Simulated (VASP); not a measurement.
# CaC2 (I4/mmm) in VASP: notebook, part 2 of 2

VASP 6.6.1. Earlier steps stand in the parts before.

### Step 3. Single point, PBEsol

The input, INCAR:

```
SYSTEM = CaC2
PREC = Accurate
ENCUT = 520
EDIFF = 1E-6
ISMEAR = 0
SIGMA = 0.05
LREAL = .FALSE.
LASPH = .TRUE.
NELM = 100
ALGO = Normal
ISIF = 2
LWAVE = .FALSE.
LCHARG = .FALSE.
GGA = PS
NBANDS = 16
```

The input, KPOINTS:

```
regular mesh
0
G
  12 12 12
  0 0 0
```

The input, POSCAR:

```
CaC2
1.0
   -2.0836600017      2.0836600017      2.7594958169
    2.0836600017     -2.0836600017      2.7594958169
    2.0836600017      2.0836600017     -2.7594958169
Ca C
1 2
Direct
    0.0000000000      0.0000000000      0.0000000000
    0.5978927200      0.5978927200      0.0000000000
    0.4021072800      0.4021072800      0.0000000000
```

Potentials or basis: VASP PAW PBE potentials, release 64 (Ca_sv, C).

Command:

```sh
$ cat potpaw_PBE.64/Ca_sv/POTCAR potpaw_PBE.64/C/POTCAR > POTCAR
$ mpirun -np 1 vasp_std > vasp.out
```

OUTCAR:

```text
SYSTEM = CaC2
   PREC = Accurate
   ENCUT = 520
   EDIFF = 1E-6
   ISMEAR = 0
   LREAL = .FALSE.
   LASPH = .TRUE.
   NELM = 100
   ISIF = 2
   GGA = PS

 ion  position               nearest neighbor table
   1  0.000  0.000  0.000-   2 2.22   3 2.22
   2  0.598  0.598  0.000-   3 1.08   1 2.22
   3  0.402  0.402  0.000-   2 1.08   1 2.22

  LATTYP: Found a body centered tetragonal cell.
 ALAT       =     4.1673200034
 C/A-ratio  =     1.3243503329

  Lattice vectors:

 A1 = (  -2.0836600017,   2.0836600017,   2.7594958169)
 A2 = (   2.0836600017,  -2.0836600017,   2.7594958169)
 A3 = (   2.0836600017,   2.0836600017,  -2.7594958169)

Analysis of symmetry for initial positions (statically):
=====================================================================
 Subroutine PRICEL returns:
 Original cell was already a primitive cell.

 Routine SETGRP: Setting up the symmetry group for a
 body centered tetragonal supercell.

 Subroutine GETGRP returns: Found 16 space group operations
 (whereof 16 operations were pure point group operations)
 out of a pool of 16 trial point group operations.

The static configuration has the point symmetry D_4h.

Analysis of symmetry for dynamics (positions and initial velocities):
=====================================================================
 Subroutine PRICEL returns:
 Original cell was already a primitive cell.

 Routine SETGRP: Setting up the symmetry group for a
 body centered tetragonal supercell.

 Subroutine GETGRP returns: Found 16 space group operations
 (whereof 16 operations were pure point group operations)
 out of a pool of 16 trial point group operations.

The dynamic configuration has the point symmetry D_4h.

 Subroutine INISYM returns: Found 16 space group operations
 (whereof 16 operations are pure point group operations),
 and found     1 'primitive' translations

[... 117 lines left out ...]
  volume/ion in A,a.u.               =      15.97       107.80
  Fermi-wavevector in a.u.,A,eV,Ry     =   1.181185  2.232116 18.982815  1.395198
  Thomas-Fermi vector in A             =   2.317463
   LORBIT       =      0    0 simple, 1 ext, 2 COOP (PROOUT), +10 PAW based schemes
   GGA     = PS    functional components
   LHFCALC =     F    Hartree Fock is set to
   AEXX    =    0.0000 exact exchange contribution
   IVDW    =     0    specifies the selected vdW correction
   LEPSILON=     F    determine dielectric tensor
   LRPA    =     F    only Hartree local field effects (RPA)
 non-spin polarized calculation
 Gauss-broadening in eV      SIGMA  =   0.05
  energy-cutoff  :      520.00
  volume of cell :       47.92
 maximum number of plane-waves:      1310
   NGX = 15   NGY = 15   NGZ = 15

 number of electron      18.0000001 magnetization

 Free energy of the ion-electron system (eV)
  ---------------------------------------------------
  ext. energy  EPLUGINS =         0.00000000
  ---------------------------------------------------
  free energy    TOTEN  =       -18.52220998 eV

  energy without entropy =      -18.52220998  energy(sigma->0) =      -18.52220998

 E-fermi :   1.4072     XC(G=0):  -9.3559

 val. band max:        1.1905917611   @ k =   0.2500   0.2500   0.2500
 cond. band min:       3.0232464788   @ k =   0.5000   0.5000   0.0000
 fundamental gap:      1.8326547177
 Fermi energy:         1.4072458433

 k-point     1 :       0.0000    0.0000    0.0000
  band No.  band energies     occupation
      1     -37.1095      2.00000
      2     -18.2625      2.00000
      3     -18.2625      2.00000
      4     -18.1728      2.00000
      5     -12.0402      2.00000
      6      -1.5032      2.00000
[... 433 lines left out ...]
      3     -18.2882      2.00000
      4     -18.2155      2.00000
      5     -11.7701      2.00000
      6      -2.3310      2.00000
[... 8 lines left out ...]
     15       9.3434      0.00000
     16      10.6938      0.00000

 [... further k-points ...]

------------------------ aborting loop because EDIFF is reached ----------------------------------------

  FORCE on cell =-STRESS in cart. coord.  units (eV):
  Direction    XX          YY          ZZ          XY          YZ          ZX
  --------------------------------------------------------------------------------------
  -------------------------------------------------------------------------------------
  Total       -1.9455368     -1.9455368     37.4235861      0.0000000      0.0000000      0.0000000
  in kB      -65.0439034    -65.0439034   1251.1591091      0.0000000      0.0000000      0.0000000
  external PRESSURE =     373.6904341 kB  Pullay stress =       0.0000000 kB

 VOLUME and BASIS-vectors are now :
 -----------------------------------------------------------------------------
  energy-cutoff  :      520.00
  volume of cell :       47.92
      direct lattice vectors                 reciprocal lattice vectors
    -2.083660002  2.083660002  2.759495817     0.000000000  0.239962374  0.181192520
     2.083660002 -2.083660002  2.759495817     0.239962374  0.000000000  0.181192520
     2.083660002  2.083660002 -2.759495817     0.239962374  0.239962374  0.000000000

 POSITION                                       TOTAL-FORCE (eV/Angst)
 -----------------------------------------------------------------------------------
      0.00000      0.00000      0.00000        -0.000000     -0.000000     -0.000000
      0.00000      0.00000      3.29976        -0.000000     -0.000000     22.200867
      0.00000      0.00000      2.21923         0.000000      0.000000    -22.200867
 -----------------------------------------------------------------------------------
    total drift:                               -0.000000     -0.000000      0.000000

  FREE ENERGIE OF THE ION-ELECTRON SYSTEM (eV)
  ---------------------------------------------------
  free  energy   TOTEN  =       -18.5222099839 eV

  energy  without entropy=      -18.5222099839  energy(sigma->0) =      -18.52220998
```

OSZICAR:

```text
N       E                     dE             d eps       ncg     rms          rms(c)
DAV:   1     0.123277010925E+03    0.12328E+03   -0.89799E+03  5216   0.107E+03
DAV:   2    -0.173748598093E+02   -0.14065E+03   -0.13449E+03  6504   0.270E+02
DAV:   3    -0.239241815446E+02   -0.65493E+01   -0.65203E+01  7168   0.584E+01
DAV:   4    -0.241907516263E+02   -0.26657E+00   -0.26649E+00  7360   0.102E+01
DAV:   5    -0.241931437577E+02   -0.23921E-02   -0.23921E-02  7024   0.110E+00    0.124E+01
DAV:   6    -0.188760634528E+02    0.53171E+01   -0.97760E+00  6016   0.262E+01    0.551E+00
DAV:   7    -0.185370681253E+02    0.33900E+00   -0.39356E+00  7048   0.107E+01    0.291E+00
DAV:   8    -0.185434820969E+02   -0.64140E-02   -0.50630E-01  6576   0.449E+00    0.890E-01
DAV:   9    -0.185209559131E+02    0.22526E-01   -0.96285E-02  6408   0.190E+00    0.143E-01
DAV:  10    -0.185219994013E+02   -0.10435E-02   -0.61925E-03  5976   0.513E-01    0.128E-01
DAV:  11    -0.185221802365E+02   -0.18084E-03   -0.37079E-04  7528   0.134E-01    0.513E-02
DAV:  12    -0.185222124224E+02   -0.32186E-04   -0.27679E-04  6608   0.987E-02    0.211E-02
DAV:  13    -0.185222098875E+02    0.25350E-05   -0.27121E-05  6896   0.332E-02    0.302E-03
DAV:  14    -0.185222099839E+02   -0.96416E-07   -0.11760E-06  5152   0.947E-03
   1 F= -.18522210E+02 E0= -.18522210E+02  d E =-.231859E-12
```

Run time: 50 s. Hardware: 1 thread of Intel Xeon 6975P-C (Granite Rapids), shared host; peak memory 0.26 GiB.

What came out:

```
Free energy            : -18.5222 eV
Pressure               : 37.4 GPa
Largest force          : 22.201 eV/Å
Band gap on the k mesh : 1.83 eV (least direct gap 3.10 eV)
```

Forces in eV/Å, atoms in the order of the input:
```
Ca    0.000   0.000   0.000
C     0.000   0.000  22.201
C     0.000   0.000 -22.201
```

Stress tensor (GPa, compression positive):
```
 -6.50   0.00   0.00
  0.00  -6.50   0.00
  0.00   0.00 125.12
```

Caveat: the cell stands under pressure; the PAW data sets were made with another functional, which shifts forces and pressure a little.

### Step 4. Single point, PBEsol

The input, INCAR:

```
PREC = Accurate
ENCUT = 520
EDIFF = 1E-6
ISMEAR = 0
SIGMA = 0.05
LREAL = False
LASPH = True
NELM = 60
ALGO = Normal
ISIF = 2
LWAVE = False
LCHARG = False
GGA = PS
NBANDS = 16
```

The input, KPOINTS:

```
regular mesh
0
Gamma
  12 12 12
```

The input, POSCAR:

```
CaC2
1.0
   -1.7723210673      1.7723210673      3.8141577427
    1.7723210673     -1.7723210673      3.8141577427
    1.7723210673      1.7723210673     -3.8141577427
Ca C
1 2
Direct
    0.0000000000      0.0000000000      0.0000000000
    0.5978927200      0.5978927200      0.0000000000
    0.4021072800      0.4021072800      0.0000000000
```

Command:

```sh
$ cat potpaw_PBE.64/Ca_sv/POTCAR potpaw_PBE.64/C/POTCAR > POTCAR
$ mpirun -np 1 vasp_std > vasp.out
```

Run time: 58 s. Hardware: 1 thread of Intel Xeon 6975P-C (Granite Rapids), shared host; peak memory 0.28 GiB.

It converged, with:

- Free energy: -19.2719 eV
- Pressure: -10.4 GPa
- Largest force: 8.268 eV/Å
- Band gap on the k mesh: zero (bands 9 and 10 overlap by 0.19 eV)

Forces in eV/Å, atoms in the order of the input:
```
Ca   0.000  0.000  0.000
C    0.000  0.000 -8.268
C    0.000  0.000  8.268
```

Stress tensor (GPa, compression positive):
```
 10.56   0.00   0.00
  0.00  10.56   0.00
  0.00   0.00 -52.43
```

Levels at points of the mesh, in eV from the Fermi level:
| k point | band 6 | band 7 | band 8 | band 9 | band 10 | band 11 | band 12 | band 13 |
| --- | --- | --- | --- | --- | --- | --- | --- | --- |
| (0.00, 0.00, 0.00) | -4.13 | -3.14 | -0.80 | -0.80 | 2.22 | 2.22 | 2.91 | 5.63 |
| (0.50, 0.00, 0.00) | -5.37 | -3.36 | -1.98 | -1.48 | 2.59 | 4.03 | 5.14 | 5.90 |
| (0.50, 0.50, 0.00) | -4.45 | -2.71 | -1.93 | -1.00 | -0.13 | 2.06 | 6.27 | 7.07 |
| (0.50, 0.50, 0.50) | -6.17 | -1.20 | -1.20 | 0.06 | 2.51 | 3.63 | 3.63 | 5.89 |

Caveat: the cell stands under tension; the PAW data sets were made with another functional, which shifts forces and pressure a little.

### Step 5. Overview

| cell | gap on the mesh (eV) | pressure (GPa) | largest force (eV/Å) |
| --- | --- | --- | --- |
| a = 4.265 Å, angles 127.0, 127.0, 78.3°, 3 atoms | 0.90 | -5.2 | 2.01 |
| a = 4.037 Å, angles 117.9, 117.9, 93.8°, 3 atoms | 1.83 | 37.4 | 22.20 |
| a = 4.564 Å, angles 134.3, 134.3, 66.6°, 3 atoms | none | -10.4 | 8.27 |

Alike in all rows: task single point; level PBEsol; potentials or basis VASP PAW PBE potentials, release 64 (Ca_sv, C); no spin polarisation; k mesh 12 × 12 × 12; cutoff (eV) 520; smearing gaussian 0.05 eV.

Caveats: the PAW data sets were made with another functional, which shifts forces and pressure a little; the cell stands under tension (at least some runs); the cell stands under pressure (at least some runs).

Total energies depend on the potentials used, so only differences within one code and one set of settings carry meaning.
